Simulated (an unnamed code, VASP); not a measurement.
## PtS2 in two plane-wave programs

Wanted: the spread between two codes on one cell, functional and k mesh.

Program: the unnamed code. Level of theory: plane waves, with VASP 6.6.1 beside it; single point at PBE, single point at LDA and single point at PBEsol. Results are calculated unless marked as measured.

## Step 1: Starting point

The cell holds 6 atoms: 4 S and 2 Pt. Its edges and angles: a = 3.543 Å, b = 3.543 Å, c = 22.326 Å, α = 90.0°, β = 90.0°, γ = 120.0°. It derives from PtS2. As first built, before any earlier steps moved the atoms: kind sheets cut from a layered crystal; sheets 2. Vacuum lies along c.

## Step 2: unnamed code: single point, PBE

The unnamed code runs on its default PAW (the set named soft_2) files.

A single point gives forces, pressure and levels at one fixed geometry, so differences don't come from the geometry; what else differs is listed under the comparison.

Input file input.yaml:

```yaml
crystal:
  lattice:
    - [3.5432, 0.0, 0.0]
    - [-1.7716, 3.068501211, 0.0]
    - [0.0, 0.0, 22.3264152]
  atoms:
    - { symbol: S, position: [0.333333333, 0.666666667, 0.664075046] }
    - { symbol: S, position: [0.666666667, 0.333333333, 0.561612775] }
    - { symbol: S, position: [0.333333333, 0.666666667, 0.438387225] }
    - { symbol: S, position: [0.666666667, 0.333333333, 0.335924954] }
    - { symbol: Pt, position: [0.0, 0.0, 0.612843911] }
    - { symbol: Pt, position: [0.0, 0.0, 0.387156089] }
hamiltonian:
  xc: pbe
  pseudopotentials: { kind: paw }
kpoints:
  mp_grid: { grid: [12, 12, 1] }
scf:
  occupations: { method: gaussian, width: 0.05 }
  n_extra_bands: 5
efield:
  axis: 3
  dipole_correction: true
  ramp_width: 0.04
output:
  forces: true
  eigenvalues: true
```

Launch:

```sh
$ dft run input.yaml --threads 4 --pin off --max-ram 9216MiB --backend cpu --events-out ev --progress --plain --runs-dir out
```

Numbers of over 12 decimals in the logs are rounded to 6 here.

The log of the run:

```text
scf.n_extra_bands = 5 over 30 filled bands (N_el = 60.0): the run solves 35 bands
Engine: dft, x86_64-unknown-linux-gnu
Pseudopotentials: kind: paw
Pseudopotential: S, paw, valence charge 6, recommended cutoff 420 eV (normal), S.paw
Pseudopotential: Pt, paw, valence charge 18, recommended cutoff 420 eV (normal), Pt.paw
Functional definition: PBE
  parameter kappa = 0.804
  parameter beta = 0.066725
  exchange = pbe_x(kappa = kappa, mu = beta*pi^2/3)
  correlation = pbe_c(beta = beta)
Crystal: 6 atoms, lattice volume = 242.740 Å³
Basis set: ecut = 420 eV, 4689 PW (Γ), exchange–correlation on 48×48×300 points (8 copies of the dense FFT grid, shifted against one another)
Bands: 35, of which v1, the nominal top of the filled ones, is band 30 counted from 1 (29 counted from 0)
Symmetry: 6 space group operations
k-points: 19 of 144 (time reversal used)
Non-local potential: S, projectors of the file, l = 0: 2, l = 1: 2, l = 2: 2
Non-local potential: Pt, projectors of the file, l = 0: 3, l = 1: 2, l = 2: 2, l = 3: 1
PAW form: soft (Blöchl's): semilocal exchange-correlation on the pseudo side does not see the compensation charge
PAW one-centre angular grid: S, 110 points (default); XC on 64 Gauss nodes
PAW one-centre angular grid: Pt, 590 points (default); XC on 64 Gauss nodes
Initial density: superposition of atomic densities (neutral atoms: chi_scale 0, normalization atom), corrected by the library's trained network
Initial wavefunctions: pseudopotential atomic-orbital guess
Functional: x = pbe(κ = 0.804, μ = 0.219515), c = pbe(β = 0.066725)
SCF iter   1: F=—  HF=-28656.165386 eV  |F-HF|=—  |Δ(HF+E_count)|=         —  Δρ=2.24e-3  dr2=1.56e-2  ethr=1.77e-3  p=0.000 e·Å  D=9.35e-14 V/Å  ΔV_dip=-0.00 eV  dr2_dipole=1.35e-9  V_vac-E_F(+/−)=5.28/5.28 eV  ⟨swp⟩=9.4  Hψ=3360  notcnv=0
efield: sawtooth ramp at fractional position 0.9800 (placed from the atoms, in the widest stretch of the axis that holds none; the zero of the levels goes with the place), width 0.0400; the density the first Hamiltonian is built on has a dipole p = 0.000 e·Å; the dipole correction subtracts the counter field D = 9.35e-14 V/Å, which shifts the + side's vacuum level by -0.00 eV against the − side's; the planar-averaged density in the ramp window peaks in size at 6.4e-6 e/Å³
preconditioner: auto → Resta (q_TF=auto, 2.161 Å⁻¹)  ε∞=4.6  [insulator: Δε(μ)=1.077 eV  Ē_g=8.388 eV  σ=0.050 eV  W_gap=1.00  n_scr=44 (ndim 8)  ℏωp=15.8 eV  f_vac=0.535  D(μ)=0.00/eV (n_scr^D=0)  ε∞_Penn≈4.6  vacuum switching on, ρ_ref=5.1e-3 e/Å³]
SCF iter   2: F=—  HF=-28656.164919 eV  |F-HF|=—  |Δ(HF+E_count)|=   4.68e-4  Δρ=1.14e-3  dr2=4.29e-3  ethr=2.59e-5  p=-0.000 e·Å  D=-6.38e-6 V/Å  ΔV_dip=0.00 eV  dr2_dipole=2.48e-9  V_vac-E_F(+/−)=5.25/5.25 eV  ⟨swp⟩=2.2  Hψ=1320  notcnv=0  defer=8
SCF iter   3: F=—  HF=-28656.165241 eV  |F-HF|=—  |Δ(HF+E_count)|=   3.22e-4  Δρ=5.68e-4  dr2=3.39e-3  ethr=7.15e-6  p=0.000 e·Å  D=8.85e-6 V/Å  ΔV_dip=-0.00 eV  dr2_dipole=1.25e-8  V_vac-E_F(+/−)=5.17/5.17 eV  ⟨swp⟩=2.0  Hψ=1004  notcnv=0  defer=8
SCF iter   4: F=—  HF=-28656.164947 eV  |F-HF|=—  |Δ(HF+E_count)|=   2.94e-4  Δρ=1.66e-4  dr2=7.92e-5  ethr=5.65e-6  p=-0.000 e·Å  D=-1.23e-6 V/Å  ΔV_dip=0.00 eV  dr2_dipole=1.87e-10  V_vac-E_F(+/−)=5.18/5.17 eV  ⟨swp⟩=2.1  Hψ=745  notcnv=0  defer=8
SCF iter   5: F=—  HF=-28656.164957 eV  |F-HF|=—  |Δ(HF+E_count)|=   9.52e-6  Δρ=1.10e-4  dr2=6.09e-5  ethr=1.32e-7  p=0.000 e·Å  D=3.25e-6 V/Å  ΔV_dip=-0.00 eV  dr2_dipole=2.42e-9  V_vac-E_F(+/−)=5.16/5.16 eV  ⟨swp⟩=3.1  Hψ=1434  notcnv=0  defer=8
SCF iter   6: F=—  HF=-28656.164946 eV  |F-HF|=—  |Δ(HF+E_count)|=   1.09e-5  Δρ=2.99e-5  dr2=5.59e-6  ethr=1.02e-7  p=-0.000 e·Å  D=-2.25e-6 V/Å  ΔV_dip=0.00 eV  dr2_dipole=4.64e-10  V_vac-E_F(+/−)=5.16/5.16 eV  ⟨swp⟩=2.0  Hψ=930  notcnv=0  defer=8
SCF iter   7: F=—  HF=-28656.164945 eV  |F-HF|=—  |Δ(HF+E_count)|=   2.22e-7  Δρ=1.56e-5  dr2=9.03e-7  ethr=9.32e-9  p=0.000 e·Å  D=2.05e-6 V/Å  ΔV_dip=-0.00 eV  dr2_dipole=7.87e-10  V_vac-E_F(+/−)=5.16/5.16 eV  ⟨swp⟩=2.0  Hψ=949  notcnv=0  defer=8
SCF iter   8: F=-28656.164946 eV  HF=-28656.164946 eV  |F-HF|=6.25e-8  |Δ(HF+E_count)|=   1.49e-7  Δρ=4.56e-6  dr2=8.60e-8  ethr=1.67e-10  p=-0.000 e·Å  D=-7.35e-6 V/Å  ΔV_dip=0.00 eV  dr2_dipole=7.85e-9  V_vac-E_F(+/−)=5.16/5.16 eV  ⟨swp⟩=10.8  Hψ=3717  notcnv=0
SCF 1 converged in 8 iterations: F = -28656.164946 eV  dr2 = 8.60e-8
  greatest PAW one-centre occupation: 1.000 electrons in one spin orbital (limit 2), on the Pt atom at site 4 (counted from 0), in its partial waves of l = 0
SCF converged after 8 iterations
Free energy (F): -28656.164946 eV
Harris-Foulkes:  -28656.164946 eV  (|F-HF|=6.25e-8)
Internal energy: -28656.164946 eV  (E = F + TS)
E sigma→0 (E₀):  -28656.164946 eV
Fermi energy:    2.310324 eV
Dipole field:    D = 0.000101 V/Å  (p = 0.000135 e·Å, saw-weighted, corrected)
Work function:   Φ+ = 5.1543 eV   Φ− = 5.1565 eV
Levels:          The Fermi level and band energies are counted from a zero that moves with the ramp; work functions are not
--- Per-component energies (eV) ---
  E_band       = -1183.754912
  E_kinetic    = 1709.532713
  E_local      = -44487.700602  (includes V_loc(G=0)·N_el)
  E_nonlocal   = 510.033215
  E_hartree    = 21320.066407
  E_xc         = -915.249204
  E_vxc        = -959.827696  (∫ρ·V_xc dr)
  E_paw        = -21308.208891  (= ΣΔE_a)
  E_vpaw       = -595.946062  (= ΣTr[D̂ρ^β])
  E_aug_tail   = 0.000377  (compensation charges beyond the density's cutoff)
  E_efield     = 0.000000  (sawtooth field / dipole correction)
  E_vefield    = 0.000000  (∫n·V_field dr)
  E_ewald      = 14515.361039
  E_smearing   = -0.000000  (= −TS)
  E_closure    = 0.000000  (closes the sum)
  Σ components = -28656.164946   (vs F -28656.164946, Δ=0.00e0)
--- Forces (eV/Å), atoms counted from 1 ---
  atom   1  S     -0.00000000    -0.00000000     1.45329399
  atom   2  S      0.00000000     0.00000000    -1.20199729
  atom   3  S     -0.00000000    -0.00000000     1.20201506
  atom   4  S      0.00000000     0.00000000    -1.45329553
  atom   5  Pt     0.00000000     0.00000000    -0.11717777
  atom   6  Pt    -0.00000000    -0.00000000     0.11719072
  max |Σ_I F_I| component: 2.92e-5 eV/Å
--- Band table (eV; the first three rows and the last of 19) ---
  k-point 0: bands = [... 26 lower, 0.6336, 0.7287, 0.7287, 1.3741, 4.5020, 4.5020, 4.7388, 4.7388, ... 1 higher]
  k-point 1: bands = [... 26 lower, 0.7699, 0.8325, 0.9588, 1.6378, 4.0118, 4.2665, 4.3461, 4.6067, ... 1 higher]
  k-point 2: bands = [... 26 lower, 0.7820, 0.9895, 1.0544, 1.7165, 3.3502, 3.3958, 4.0722, 4.3613, ... 1 higher]
  k-point 18: bands = [... 26 lower, 0.1368, 0.1368, 0.3631, 0.3632, 3.1869, 3.1869, 3.7853, 3.7853, ... 1 higher]
```

Run time: 4 s. Hardware: 4 threads of Intel Xeon Platinum 8488C (Sapphire Rapids), shared host; peak memory 0.61 GiB; 15 s of CPU time.

Reading the cycles: dr2 is the Hartree energy of the density residual (eV), the measure of convergence; HF is the Harris–Foulkes estimate of the energy, which meets the free energy F at convergence.

## Step 3: VASP: single point, PBE

The same cell, functional, mesh and smearing now go to VASP, with its own data sets and cutoff.

Lines of VASP's logs that name or quote its potential files are left out.

Input file INCAR:

```
SYSTEM = PtS2
PREC = Normal
ENCUT = 350
EDIFF = 1E-06
NELM = 120
ISMEAR = 0
SIGMA = 0.05
LREAL = .FALSE.
ALGO = Normal
GGA = PE
NBANDS = 28
LORBIT = 11
LWAVE = .FALSE.
LCHARG = .FALSE.
KPAR = 4
IDIPOL = 3
LDIPOL = .TRUE.
DIPOL = 0.5 0.5 0.5
LVHAR = .TRUE.
LVACPOTAV = .TRUE.
```

Input file POSCAR:

```
PtS2
1.0
    3.5432000000      0.0000000000      0.0000000000
   -1.7716000000      3.0685012110      0.0000000000
    0.0000000000      0.0000000000     22.3264152000
S Pt
4 2
Direct
    0.3333333330      0.6666666670      0.6640750460
    0.6666666670      0.3333333330      0.5616127750
    0.3333333330      0.6666666670      0.4383872250
    0.6666666670      0.3333333330      0.3359249540
    0.0000000000      0.0000000000      0.6128439110
    0.0000000000      0.0000000000      0.3871560890
```

Input file KPOINTS:

```
Automatic mesh
0
Gamma
12 12 1
0 0 0
```

PAW data sets: S and Pt (PBE family, release 64).

Launch:

```sh
$ mpirun -np 4 vasp_std
```

The log of the run:

```text
[banner, memory and clock lines left out]
running    4 mpi-ranks, on    1 nodes
 distrk:  each k-point on    1 cores,    4 groups
 distr:  one band on    1 cores,    1 groups

 POSCAR found type information on POSCAR S Pt
 POSCAR found :  2 types and       6 ions
 LDA part: xc-table for (Slater+PW92), standard interpolation
 POSCAR, INCAR and KPOINTS ok, starting setup
 FFT: planning ... GRIDC
 FFT: planning ... GRID_SOFT
 FFT: planning ... GRID
 WAVECAR not read
 entering main loop
       N       E                     dE             d eps       ncg     rms          rms(c)
DAV:   1     0.285176104965E+03    0.28518E+03   -0.14862E+04  1064   0.944E+02
DAV:   2    -0.676623263456E+01   -0.29194E+03   -0.28317E+03  1448   0.225E+02
DAV:   3    -0.326477685266E+02   -0.25882E+02   -0.25415E+02  1264   0.736E+01
DAV:   4    -0.333887777573E+02   -0.74101E+00   -0.73753E+00  1444   0.135E+01
DAV:   5    -0.334046243035E+02   -0.15847E-01   -0.15839E-01  1360   0.196E+00    0.282E+01
DAV:   6    -0.309587237069E+02    0.24459E+01   -0.15554E+01  1184   0.311E+01    0.183E+01
DAV:   7    -0.306940582277E+02    0.26467E+00   -0.40514E+00  1132   0.170E+01    0.672E+00
DAV:   8    -0.305743082703E+02    0.11975E+00   -0.27299E-01  1200   0.425E+00    0.169E+00
DAV:   9    -0.305570402721E+02    0.17268E-01   -0.88915E-02  1216   0.230E+00    0.491E-01
DAV:  10    -0.305577898110E+02   -0.74954E-03   -0.76838E-03  1268   0.490E-01    0.629E-01
DAV:  11    -0.305589453968E+02   -0.11556E-02   -0.24697E-03  1232   0.352E-01    0.809E-01
DAV:  12    -0.305599299224E+02   -0.98453E-03   -0.13499E-03  1196   0.294E-01    0.936E-01
DAV:  13    -0.305593905392E+02    0.53938E-03   -0.21841E-04  1308   0.789E-02    0.841E-01
DAV:  14    -0.305592400801E+02    0.15046E-03   -0.23640E-05  1352   0.206E-02    0.791E-01
DAV:  15    -0.305590196499E+02    0.22043E-03   -0.54150E-05  1236   0.335E-02    0.707E-01
DAV:  16    -0.305589230836E+02    0.96566E-04   -0.14142E-05  1336   0.168E-02    0.663E-01
DAV:  17    -0.305587352724E+02    0.18781E-03   -0.54033E-05  1168   0.299E-02    0.566E-01
DAV:  18    -0.305583429780E+02    0.39229E-03   -0.48370E-04  1156   0.885E-02    0.283E-01
DAV:  19    -0.305582599921E+02    0.82986E-04   -0.95580E-05  1348   0.403E-02    0.169E-01
DAV:  20    -0.305582299057E+02    0.30086E-04   -0.30027E-05  1172   0.229E-02    0.967E-02
DAV:  21    -0.305582169726E+02    0.12933E-04   -0.19632E-05  1312   0.182E-02    0.405E-02
DAV:  22    -0.305582140475E+02    0.29252E-05   -0.50747E-06  1196   0.946E-03    0.124E-02
DAV:  23    -0.305582136706E+02    0.37691E-06   -0.44177E-07   640   0.311E-03
|                                                                             |
|           W    W    AA    RRRRR   N    N  II  N    N   GGGG   !!!           |
|           W    W   A  A   R    R  NN   N  II  NN   N  G    G  !!!           |
|           W    W  A    A  R    R  N N  N  II  N N  N  G       !!!           |
|           W WW W  AAAAAA  RRRRR   N  N N  II  N  N N  G  GGG   !            |
|           WW  WW  A    A  R   R   N   NN  II  N   NN  G    G                |
|           W    W  A    A  R    R  N    N  II  N    N   GGGG   !!!           |
|                                                                             |
|     Did not find any points to average over, which means that no vacuum     |
|     field-free region was found. Please increase the size of  your cell     |
|     in the dimension of the dipole correction to obtain accurate            |
|     workfunction values.                                                    |
|                                                                             |

   1 F= -.30558214E+02 E0= -.30558214E+02  d E =-.167940E-16
```

OUTCAR, selected parts (step 3):

```text
ion  position               nearest neighbor table
   1  0.333  0.667  0.664-   5 2.34   5 2.34   5 2.34
   2  0.667  0.333  0.562-   5 2.34   5 2.34   5 2.34
   3  0.333  0.667  0.438-   6 2.34   6 2.34   6 2.34
   4  0.667  0.333  0.336-   6 2.34   6 2.34   6 2.34
   5  0.000  0.000  0.613-   1 2.34   1 2.34   1 2.34   2 2.34   2 2.34   2 2.34
   6  0.000  0.000  0.387-   4 2.34   4 2.34   4 2.34   3 2.34   3 2.34   3 2.34

  LATTYP: Found a hexagonal cell.
 ALAT       =     3.5432000000
 C/A-ratio  =     6.3012009483

 Subroutine GETGRP returns: Found 12 space group operations
 (whereof 12 operations were pure point group operations)

The static configuration has the point symmetry D_3d.

 Found     19 irreducible k-points:

   k-points           NKPTS =     19   k-points in BZ     NKDIM =     19   number of bands    NBANDS=     28

   dimension x,y,z NGX =    16 NGY =   16 NGZ =  108
   dimension x,y,z NGXF=    32 NGYF=   32 NGZF=  216

   ENCUT  =  350.0 eV  25.72 Ry    5.07 a.u.   5.40  5.40 34.06*2*pi/ulx,y,z

   NELECT =      44.0000    total number of electrons

 k-points in reciprocal lattice and weights: Automatic mesh
   0.00000000  0.00000000  0.00000000       0.007
   0.08333333  0.00000000  0.00000000       0.042
   0.16666667  0.00000000  0.00000000       0.042
   0.25000000  0.00000000  0.00000000       0.042
   0.33333333 -0.00000000  0.00000000       0.042
   0.41666667 -0.00000000  0.00000000       0.042
   0.50000000  0.00000000  0.00000000       0.021
   0.08333333  0.08333333  0.00000000       0.042
   0.16666667  0.08333333  0.00000000       0.083
[...]
0.33333333  0.25000000  0.00000000       0.083
   0.33333333  0.33333333  0.00000000       0.014

 dipolmoment           0.000000      0.000000      0.000000 electrons x Angstroem

 average (electrostatic) potential at core
       1 -92.0394       2 -92.1067       3 -92.1067       4 -92.0394       5 -75.1825
       6 -75.1825

 E-fermi :   0.1522

 k-point     1 :       0.0000    0.0000    0.0000
  band No.  band energies     occupation
    ...
     18      -1.2665      2.00000
     19      -1.2665      2.00000
     20      -1.1709      2.00000
     21      -1.1709      2.00000
     22      -0.5277      2.00000
     23       2.5919      0.00000
     24       2.5919      0.00000
     25       2.8279      0.00000
     26       2.8279      0.00000
     27       4.6954      0.00000
    ...

 k-point     2 :       0.0833    0.0000    0.0000
  band No.  band energies     occupation
    ...
     18      -1.2254      2.00000
     19      -1.1287      2.00000
     20      -1.0650      2.00000
     21      -0.9382      2.00000
     22      -0.2640      2.00000
     23       2.1039      0.00000
     24       2.3568      0.00000
     25       2.4361      0.00000
     26       2.6960      0.00000
     27       4.9619      0.00000
    ...

 k-point     3 :       0.1667    0.0000    0.0000
  band No.  band energies     occupation
    ...
     18      -1.2228      2.00000
     19      -1.1144      2.00000
     20      -0.9087      2.00000
     21      -0.8421      2.00000
     22      -0.1864      2.00000
     23       1.4459      0.00000
     24       1.4869      0.00000
     25       2.1621      0.00000
     26       2.4508      0.00000
     27       5.3689      0.00000
    ...

  Total        7.3142758      7.3142758      6.3592556      0.0000000     -0.0000000      0.0000000
  in kB       48.2770749     48.2770749     41.9735691      0.0000000     -0.0000000      0.0000000
  external PRESSURE =      46.1759063 kB  Pullay stress =       0.0000000 kB

  energy-cutoff  :      350.00
  volume of cell :      242.74
      direct lattice vectors                 reciprocal lattice vectors
     3.543200000  0.000000000  0.000000000     0.282230752  0.162946001  0.000000000
    -1.771600000  3.068501211  0.000000000     0.000000000  0.325892001  0.000000000
     0.000000000  0.000000000 22.326415200     0.000000000  0.000000000  0.044789994

 POSITION                                       TOTAL-FORCE (eV/Angst)
 -----------------------------------------------------------------------------------
     -0.00000      2.04567     14.82642        -0.000000      0.000000      1.405075
      1.77160      1.02283     12.53880         0.000000     -0.000000     -1.152196
     -0.00000      2.04567      9.78762         0.000000     -0.000000      1.152196
      1.77160      1.02283      7.50000         0.000000     -0.000000     -1.405075
      0.00000      0.00000     13.68261        -0.000000      0.000000     -0.114421
      0.00000      0.00000      8.64381        -0.000000      0.000000      0.114421
 -----------------------------------------------------------------------------------
    total drift:                                0.000000      0.000000      0.000000

  FREE ENERGIE OF THE ION-ELECTRON SYSTEM (eV)
  ---------------------------------------------------
  free  energy   TOTEN  =       -30.5582136706 eV

  energy  without entropy=      -30.5582136706  energy(sigma->0) =      -30.55821367

 vacuum level on the upper side and lower side of the slab         5.549         5.549

 total charge
# of ion       s       p       d       tot
------------------------------------------
    1        1.357   2.313   0.000   3.669
    2        1.360   2.306   0.000   3.666
    3        1.360   2.306   0.000   3.666
    4        1.357   2.313   0.000   3.669
    5        0.731   0.874   8.026   9.631
    6        0.731   0.874   8.026   9.631
--------------------------------------------------
tot          6.894  10.985  16.052  33.931

[... 3 further parts left out ...]
```

## Step 4: Differences

Known differences besides the PAW data sets themselves: the data sets hold 60 valence electrons in the unnamed code (default PAW (the set named soft_2) files) and 44 in VASP; the cutoff is 420 eV in the unnamed code and 350 eV in VASP (PREC = Normal); VASP leaves aspherical gradient terms in its spheres out (LASPH is not set), the unnamed code keeps them. Total energies have different zeros and are not compared.

Both answers:

```
              quantity  unnamed  VASP  difference
gap on the k mesh (eV)   1.076  1.073      +0.003
```

Forces (eV/Å; atoms numbered as in POSCAR):

```
atom       unnamed x, y, z          VASP x, y, z
  S1   0.000, 0.000, 1.453   0.000, 0.000, 1.405
  S2  0.000, 0.000, -1.202  0.000, 0.000, -1.152
  S3   0.000, 0.000, 1.202   0.000, 0.000, 1.152
  S4  0.000, 0.000, -1.453  0.000, 0.000, -1.405
 Pt5  0.000, 0.000, -0.117  0.000, 0.000, -0.114
 Pt6   0.000, 0.000, 0.117   0.000, 0.000, 0.114
```

The forces differ by 23 meV/Å r.m.s., which is 3.8 % of the r.m.s. force of 0.61 eV/Å (both taken over all components).

## Step 5: Looking for the cause

The difference is large enough to ask for its cause, so further runs change the set-up of one program at a time, as the table lists.

```
                                        run  r.m.s. force difference (% of the r.m.s. force)
                                   as above                                              3.8
   unnamed's larger PAW set (cutoff 900 eV)                                              4.2
norm-conserving potentials (cutoff 1143 eV)                                              4.3
```

Wall times of the further runs, in the table's order: the unnamed code 18 s and the unnamed code 20 s, on 4 threads of Intel Xeon Platinum 8488C (Sapphire Rapids), shared host.

[end of part 1 of 2]

[Lines on the potential files, build, host, timing and source positions are cut from VASP's logs without a mark.]

[Logs are printed without paths, hosts, clocks, repeated set-up lines and the standing remarks that a program may print on its own settings, such as how far it seeks lower states.]

[Hosts, paths, dates, database ids (printed as entryN), source tags and the programs' standing remarks are cut or masked in the printed files.]
